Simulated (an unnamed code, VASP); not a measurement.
# ZrO2 (Cubic zirconia): VASP beside the unnamed code, part 2 of 2

One calculation is typed for both programs; each brings its own data sets. How far apart do they land? The cell is taken from a series of runs on this material, whose earlier steps may have relaxed, scaled, displaced or heated it; both programs get it as it stands.

VASP 6.6.1 and the unnamed code.

So far: The starting structure; VASP: zone-centre phonons, LDA, pair 1.

## 3. The unnamed code: zone-centre phonons, LDA, pair 1

Level of this step: the unnamed code beside VASP: Kohn-Sham DFT, plane waves, LDA (unnamed code).

The unnamed code runs on its PAW soft_1 files.

The same cell, functional (in two slightly different forms) and mesh now go to the unnamed code, which takes its cutoff from its data sets.

File input.yaml:

```yaml
crystal:
  lattice:
    - [0.0604511248, 2.5281828527, 2.5083315216]
    - [2.5281828527, 0.0604511248, 2.5083315216]
    - [2.5886339774, 2.5886339774, -1.0e-10]
  atoms:
    - { symbol: O, position: [0.2464171915, 0.2464171915, 0.2535828085] }
    - { symbol: O, position: [0.7535828085, 0.7535828085, 0.7464171915] }
    - { symbol: Zr, position: [0.0, 0.0, 0.0] }
kpoints:
  mp_grid: { grid: [8, 8, 8] }
hamiltonian:
  xc: lda
  pseudopotentials: { kind: paw, paw: { folder: soft_1 }, xc_functional: pbe }
scf:
  occupations: { method: fixed }
output:
  eigenvalues: true
phonons:
  method: dfpt
```

Command:

```bash
$ dft run input.yaml --threads 4 --pin off --max-ram 10240MiB --backend cpu --events-out ev --progress --plain --runs-dir out
```

Numbers of over 12 decimals in the logs are rounded to 6 here.

The program printed:

```text
zone centre: on kpoints.mp_grid the ground state, and the responses unless they are solved on pairs of k-points, stand on 150 of the mesh's 512 k-points, reduced under 2 symmetry operations, with k and −k counted as one. Each operation leaves every solved displacement unchanged or reverses it
Engine: dft, x86_64-unknown-linux-gnu
Pseudopotentials: kind: paw
Pseudopotential: O, paw, valence charge 6, recommended cutoff 420 eV (normal), soft_1/O.paw
Pseudopotential: Zr, paw, valence charge 12, recommended cutoff 420 eV (normal), soft_1/Zr.paw
Functional definition: SPW92
  exchange = slater_x
  correlation = pw_c
Crystal: 3 atoms, lattice volume = 32.047 Å³
Basis set: ecut = 420 eV, 619 PW (Γ), exchange–correlation on 60×60×60 points (8 copies of the dense FFT grid, shifted against one another)
Bands: 16, of which v1, the nominal top of the filled ones, is band 12 counted from 1 (11 counted from 0)
Symmetry: 8 space group operations
k-points: 150 of 512 (irreducible under 2 space group operations, time reversal used)
Non-local potential: O, projectors of the file, l = 0: 2, l = 1: 2, l = 2: 1
Non-local potential: Zr, projectors of the file, l = 0: 3, l = 1: 2, l = 2: 2, l = 3: 1
PAW form: soft (Blöchl's): semilocal exchange-correlation on the pseudo side does not see the compensation charge
PAW frozen core: O, regenerated for the run's functional, and the local potential with it (the file was generated under x = pbe(κ = 0.804, μ = 0.219515), c = pbe(β = 0.066725))
PAW frozen core: Zr, regenerated for the run's functional, and the local potential with it (the file was generated under x = pbe(κ = 0.804, μ = 0.219515), c = pbe(β = 0.066725))
PAW one-centre angular grid: O, 110 points (default); XC on 64 Gauss nodes
PAW one-centre angular grid: Zr, 590 points (default); XC on 64 Gauss nodes
Initial density: superposition of atomic densities (chi_scale 0.1, normalization cell, long waves kept (reshape's long-wave potential 0.00 eV rms))
Initial wavefunctions: pseudopotential atomic-orbital guess
Functional: x = slater, c = lda
SCF iter   1: F=—  HF=-5193.722720 eV  |F-HF|=—  |Δ(HF+E_count)|=         —  Δρ=5.52e-2  dr2=8.99e-1  ethr=3.10e-3  ⟨swp⟩=4.0  Hψ=10659  notcnv=0  defer=300
preconditioner: auto → none  [insulator: Δε(μ)=3.621 eV  Ē_g=17.518 eV  n_scr=14 (ndim 8)  ℏωp=30.8 eV  f_vac=0.000  ε∞_Penn≈4.1]
SCF iter   2: F=—  HF=-5193.582315 eV  |F-HF|=—  |Δ(HF+E_count)|=   1.40e-1  Δρ=3.52e-2  dr2=2.09e-1  ethr=3.10e-3  ⟨swp⟩=2.9  Hψ=5027  notcnv=0  defer=300
SCF iter   3: F=—  HF=-5193.576027 eV  |F-HF|=—  |Δ(HF+E_count)|=   6.29e-3  Δρ=1.70e-2  dr2=1.04e-1  ethr=8.72e-4  ⟨swp⟩=2.0  Hψ=3830  notcnv=0  defer=300
SCF iter   4: F=—  HF=-5193.558388 eV  |F-HF|=—  |Δ(HF+E_count)|=   1.76e-2  Δρ=2.56e-3  dr2=9.52e-4  ethr=4.33e-4  ⟨swp⟩=2.0  Hψ=3641  notcnv=0  defer=300
SCF iter   5: F=—  HF=-5193.558813 eV  |F-HF|=—  |Δ(HF+E_count)|=   4.25e-4  Δρ=3.12e-4  dr2=1.18e-5  ethr=3.97e-6  ⟨swp⟩=2.0  Hψ=4653  notcnv=0  defer=300
SCF iter   6: F=—  HF=-5193.558816 eV  |F-HF|=—  |Δ(HF+E_count)|=   3.81e-6  Δρ=7.68e-5  dr2=2.50e-6  ethr=4.92e-8  ⟨swp⟩=2.0  Hψ=4050  notcnv=0  defer=28
SCF iter   7: F=—  HF=-5193.558816 eV  |F-HF|=—  |Δ(HF+E_count)|=   1.51e-7  Δρ=1.48e-5  dr2=9.26e-8  ethr=1.04e-8  ⟨swp⟩=3.0  Hψ=4388  notcnv=0  defer=2
SCF iter   8: F=—  HF=-5193.558816 eV  |F-HF|=—  |Δ(HF+E_count)|=   2.58e-8  Δρ=1.96e-6  dr2=8.09e-10  ethr=3.86e-10  ⟨swp⟩=2.7  Hψ=4327  notcnv=0  defer=2
SCF iter   9: F=-5193.558816 eV  HF=-5193.558816 eV  |F-HF|=2.73e-12  |Δ(HF+E_count)|=  3.27e-11  Δρ=1.73e-7  dr2=5.25e-12  ethr=1.00e-12  ⟨swp⟩=8.1  Hψ=13931  notcnv=0
SCF 1 converged in 9 iterations: F = -5193.558816 eV  dr2 = 5.25e-12
  greatest PAW one-centre occupation: 0.994 electrons in one spin orbital (limit 2), on the Zr atom at site 2 (counted from 0), in its partial waves of l = 0
DFPT response loops at Γ: preconditioner auto → none (the input reference at scf.mixing.eps_inf says where Resta's filter doesn't serve); β = 0.50; Broyden in place of MSR1
SCF converged after 9 iterations
Free energy (F): -5193.558816 eV
Harris-Foulkes:  -5193.558816 eV  (|F-HF|=2.73e-12)
Internal energy: -5193.558816 eV  (E = F + TS)
E sigma→0 (E₀):  -5193.558816 eV
Fermi energy:    12.258601 eV
--- Per-component energies (eV) ---
  E_band       = -57.745203
  E_kinetic    = 655.544669
  E_local      = -1093.458025  (includes V_loc(G=0)·N_el)
  E_nonlocal   = 184.400273
  E_hartree    = 374.056208
  E_xc         = -296.962487
  E_vxc        = -366.887765  (∫ρ·V_xc dr)
  E_paw        = -3161.781748  (= ΣΔE_a)
  E_vpaw       = -185.458355  (= ΣTr[D̂ρ^β])
  E_aug_tail   = 0.001585  (compensation charges beyond the density's cutoff)
  E_ewald      = -1855.923534
  E_core_change = 0.564243  (= ΣΔE_core)
  E_smearing   = -0.000000  (= −TS)
  E_closure    = 0.000000  (closes the sum)
  Σ components = -5193.558816   (vs F -5193.558816, Δ=0.00e0)
--- Band table (eV; the first three rows and the last of 150) ---
  k-point 0: bands = [... 8 lower, 6.8530, 11.5616, 11.6609, 11.7187, 15.5051, 15.5565, 18.7858, 21.7830]
  k-point 1: bands = [... 8 lower, 7.1380, 11.3027, 11.3121, 11.4011, 15.8134, 15.8295, 19.2568, 21.2044]
  k-point 2: bands = [... 8 lower, 8.1679, 10.5681, 10.8553, 10.8649, 16.1902, 16.2868, 19.1146, 21.1180]
  k-point 149: bands = [... 8 lower, 9.1344, 10.3807, 10.8607, 12.2586, 15.9635, 17.0193, 18.3827, 19.4306]
--- Phonons (Γ-DFPT): 4 representative perturbations + reference, on 150 of 512 k-points (Σ response iterations 12) ---
  k mesh reduced under 2 symmetry operations, with k and −k counted as one. Each operation leaves every solved displacement unchanged or reverses it
  ASR residual: 7.006e-5 → 0.000e0 eV/Å²; symmetrization residual: 1.299e-6 eV/Å²
  ASR residual per site (eV/Å²): 5.07e-5 5.07e-5 7.01e-5
  Γ frequencies (cm⁻¹): 0.00 0.00 0.00 223.90 255.75 275.34 560.91 572.59 583.06
  non-analytic LO–TO correction: not included (Born effective charges unavailable; polar crystals: no LO–TO splitting at Γ)
```

Wall time 37 s (4 threads of Intel Xeon at 2.50GHz (Skylake/Cascade Lake), shared host); peak memory 0.54 GiB.

Reading the cycles: dr2 is the Hartree energy of the density residual (eV), the measure of convergence; HF is the Harris–Foulkes estimate of the energy, which meets the free energy F at convergence.

## 4. Side by side

Known differences besides the potentials themselves: the two LDA forms differ slightly; fixed occupations in the unnamed code, narrow Gaussian smearing in VASP; the cutoff is 420 eV in the unnamed code and 600 eV in VASP; VASP's log shows a relativistic correction to its local exchange, the unnamed code's none. Total energies have different zeros and are not compared.

Compared:

| quantity | unnamed code | VASP | difference |
| --- | --- | --- | --- |
| optical mode 1 (cm⁻¹) | 223.9 | 230.8 | -2.97 % |
| optical mode 2 (cm⁻¹) | 255.8 | 262.5 | -2.55 % |
| optical mode 3 (cm⁻¹) | 275.3 | 282.4 | -2.51 % |
| optical mode 4 (cm⁻¹) | 560.9 | 563.7 | -0.50 % |
| optical mode 5 (cm⁻¹) | 572.6 | 575.8 | -0.56 % |
| optical mode 6 (cm⁻¹) | 583.1 | 586.1 | -0.51 % |

Modes are paired by rising frequency, not by their patterns, so a pair may set unlike modes beside each other; they are those without the splitting of longitudinal modes.

## 5. VASP: zone-centre phonons, LDA, pair 2

Second derivatives magnify differences that forces hide, and they need a tight electronic threshold. The cell compared in this pair holds 32.16 Å³, against 32.05 Å³ for the pair before.

File INCAR:

```
SYSTEM = ZrO2
PREC = Accurate
ENCUT = 600
EDIFF = 1E-08
NELM = 120
ISMEAR = 0
SIGMA = 0.01
LREAL = .FALSE.
ALGO = Normal
GGA = CA
NBANDS = 18
LASPH = .TRUE.
LORBIT = 11
LWAVE = .FALSE.
LCHARG = .FALSE.
ISIF = 2
IBRION = 8
GGA_COMPAT = .FALSE.
EFERMI = MIDGAP
KPAR = 2
```

File POSCAR:

```
ZrO2
1.0
    0.0799933984      2.5337729478      2.5069982282
    2.5337729478      0.0799933984      2.5069982282
    2.6137663461      2.6137663461     -0.0000000001
O Zr
2 1
Direct
    0.2453802041      0.2453802041      0.2546197959
    0.7546197959      0.7546197959      0.7453802041
    0.0000000000      0.0000000000      0.0000000000
```

File KPOINTS:

```
Automatic mesh
0
Gamma
8 8 8
0 0 0
```

Potentials, in the order of the species: O and Zr_sv (LDA family, release 64).

Command:

```bash
$ mpirun -np 2 vasp_std
```

The program printed:

```text
[... set-up lines as in an earlier step ...]
 entering main loop
       N       E                     dE             d eps       ncg     rms          rms(c)
DAV:   1     0.199408731760E+03    0.19941E+03   -0.15683E+04  3420   0.153E+03
DAV:   2    -0.275884452231E+02   -0.22700E+03   -0.22063E+03  4208   0.378E+02
DAV:   3    -0.371497932534E+02   -0.95613E+01   -0.95203E+01  4498   0.754E+01
DAV:   4    -0.374667550105E+02   -0.31696E+00   -0.31673E+00  4806   0.105E+01
[...]
DAV:  14    -0.313385755915E+02    0.66508E-07   -0.29851E-07  4426   0.421E-03    0.432E-03
DAV:  15    -0.313385755698E+02    0.21717E-07   -0.56237E-08  3670   0.241E-03    0.571E-04
DAV:  16    -0.313385755694E+02    0.34015E-09   -0.52619E-09  1746   0.612E-04
   1 F= -.31338576E+02 E0= -.31338576E+02  d E =0.000000E+00
 Linear response reoptimize wavefunctions to high precision
DAV:   1    -0.313385755694E+02    0.10914E-10   -0.38742E-09  3702   0.408E-04
DAV:   2    -0.313385755694E+02   -0.63665E-11   -0.74575E-11  1722   0.527E-05
 Linear response DOF=           4
 Linear response progress:
[...]
RMM:  28    -0.670028141416E+00    0.27257E-07   -0.93751E-08  9564   0.168E-05    0.265E-06
RMM:  29    -0.670028154217E+00   -0.12801E-07   -0.72767E-08  7927   0.134E-05    0.258E-06
RMM:  30    -0.670028162816E+00   -0.85994E-08   -0.56969E-08  8030   0.110E-05    0.263E-06
 first order change of Fermi-energy   0.96863E-04
 force on displaced ion       3 direction 1 :  -5.594   1.567   0.000
 Linear response progress:
  Degree of freedom:   4/  4
       N       E                     dE             d eps       ncg     rms          rms(c)
RMM:   1    -0.709730626367E+00   -0.70973E+00    0.18476E+00  4282   0.121E+01
RMM:   2    -0.666834025132E+00    0.42897E-01   -0.98207E-02  5292   0.219E+00    0.204E-01
RMM:   3    -0.668663551883E+00   -0.18295E-02   -0.30592E-02  6140   0.645E-01    0.766E-02
RMM:   4    -0.670356493247E+00   -0.16929E-02   -0.92828E-03  7820   0.273E-01    0.452E-02
[...]
RMM:  25    -0.670632449262E+00   -0.83101E-08    0.26893E-07  4907   0.299E-05    0.139E-05
RMM:  26    -0.670632467515E+00   -0.18253E-07    0.22959E-07  5578   0.244E-05    0.139E-05
RMM:  27    -0.670632487793E+00   -0.20278E-07    0.19698E-07  5967   0.200E-05    0.139E-05
 first order change of Fermi-energy  -0.78100E-05
 force on displaced ion       3 direction 3 :  -0.000  -0.000  -5.953
 Linear response finished
```

Hardware: 2 MPI ranks of Intel Xeon Platinum 8488C (Sapphire Rapids), shared host.

From OUTCAR (step 5):

```text
  Total       -0.8091481     -0.8091481      0.1081913     -0.9408254      0.0000000      0.0000000
  in kB      -40.3136658    -40.3136658      5.3903441    -46.8741375      0.0000000      0.0000000
  external PRESSURE =     -25.0789958 kB  Pullay stress =       0.0000000 kB

 POSITION                                       TOTAL-FORCE (eV/Angst)
 -----------------------------------------------------------------------------------
      1.30688      1.30688      1.23034        -0.000000     -0.000000     -0.012079
      3.92065      3.92065      3.78366         0.000000      0.000000      0.012079
      0.00000      0.00000      0.00000        -0.000000      0.000000     -0.000000
 -----------------------------------------------------------------------------------
    total drift:                                0.000000      0.000000     -0.000000

[... 1 part as in an earlier step ...]

[... 1 further part left out ...]
```

## 6. The unnamed code: zone-centre phonons, LDA, pair 2

The same cell, functional (in two slightly different forms) and mesh now go to the unnamed code, which takes its cutoff from its data sets.

The cell is taken from a series of runs on this material, whose earlier steps may have relaxed, scaled, displaced or heated it; both programs get it as it stands.

input.yaml, the sections that differ from step 3:

```yaml
crystal:
  lattice:
    - [0.0799933984, 2.5337729478, 2.5069982282]
    - [2.5337729478, 0.0799933984, 2.5069982282]
    - [2.6137663461, 2.6137663461, -1.0e-10]
  atoms:
    - { symbol: O, position: [0.2453802041, 0.2453802041, 0.2546197959] }
    - { symbol: O, position: [0.7546197959, 0.7546197959, 0.7453802041] }
    - { symbol: Zr, position: [0.0, 0.0, 0.0] }
# kpoints, hamiltonian, scf, output, phonons: as in step 3
```

Command:

```bash
$ dft run input.yaml --threads 4 --pin off --max-ram 10240MiB --backend cpu --events-out ev --progress --plain --runs-dir out
```

The program printed:

```text
[...]
Crystal: 3 atoms, lattice volume = 32.158 Å³
Basis set: ecut = 420 eV, 627 PW (Γ), exchange–correlation on 60×60×60 points (8 copies of the dense FFT grid, shifted against one another)
Bands: 16, of which v1, the nominal top of the filled ones, is band 12 counted from 1 (11 counted from 0)
Symmetry: 8 space group operations
k-points: 150 of 512 (irreducible under 2 space group operations, time reversal used)
[...]
k-point 2: bands = [... 8 lower, 8.0950, 10.5214, 10.8059, 10.8188, 16.0902, 16.2136, 19.0302, 20.9758]
  k-point 149: bands = [... 8 lower, 9.1311, 10.2458, 10.8833, 12.2183, 15.8924, 16.9488, 18.3025, 19.2362]
[...]
ASR residual: 6.808e-5 → 0.000e0 eV/Å²; symmetrization residual: 1.377e-6 eV/Å²
  ASR residual per site (eV/Å²): 6.02e-5 6.02e-5 6.81e-5
  Γ frequencies (cm⁻¹): 0.00 0.00 0.00 208.40 254.68 279.23 553.27 569.86 584.64
[...]
[key lines of the parts left out:]
SCF converged after 9 iterations
Free energy (F): -5193.543351 eV
Fermi energy:    12.218299 eV
```

Elapsed: 30 s, on 4 threads of Intel Xeon at 2.50GHz (Skylake/Cascade Lake), shared host; peak memory 0.54 GiB.

## 7. Side by side

The two programs side by side:

| quantity | unnamed code | VASP | difference |
| --- | --- | --- | --- |
| optical mode 1 (cm⁻¹) | 208.4 | 215.4 | -3.27 % |
| optical mode 2 (cm⁻¹) | 254.7 | 261.3 | -2.55 % |
| optical mode 3 (cm⁻¹) | 279.2 | 286.5 | -2.55 % |
| optical mode 4 (cm⁻¹) | 553.3 | 556.2 | -0.52 % |
| optical mode 5 (cm⁻¹) | 569.9 | 573.2 | -0.58 % |
| optical mode 6 (cm⁻¹) | 584.6 | 587.5 | -0.50 % |

Modes are paired by rising frequency, not by their patterns, so a pair may set unlike modes beside each other; they are those without the splitting of longitudinal modes.

## 8. Summary of results

* r.m.s. difference of the optical zone-centre modes, each program's sorted by frequency (zone-centre phonons, LDA, pair 1): 5.3 cm⁻¹
* difference in optical mode 1 (zone-centre phonons, LDA, pair 1): -3.0 %
* r.m.s. difference of the optical zone-centre modes, each program's sorted by frequency (zone-centre phonons, LDA, pair 2): 5.4 cm⁻¹
* difference in optical mode 1 (zone-centre phonons, LDA, pair 2): -3.3 %

The r.m.s. difference of the optical zone-centre modes, each program's sorted by frequency is 5.3 cm⁻¹ (zone-centre phonons, LDA, pair 1). Among the rows given in per cent, the largest difference of the zone-centre phonons, LDA, pair 1 pair is in optical mode 1, -3.0 %. Among the rows given in per cent, the largest difference of the zone-centre phonons, LDA, pair 2 pair is in optical mode 1, -3.3 %. Such differences can come from data sets, numerical settings and the points named under the comparisons, not from the functional's error against experiment.

[Lines on the potential files, build, host, timing and source positions are cut from VASP's logs without a mark.]

[Logs are printed without paths, hosts, clocks, repeated set-up lines and the standing remarks that a program may print on its own settings, such as how far it seeks lower states.]

[Hosts, paths, dates, database ids (printed as entryN), source tags and the programs' standing remarks are cut or masked in the printed files.]

[VASP runs that did not converge can be left out without a line of their own.]
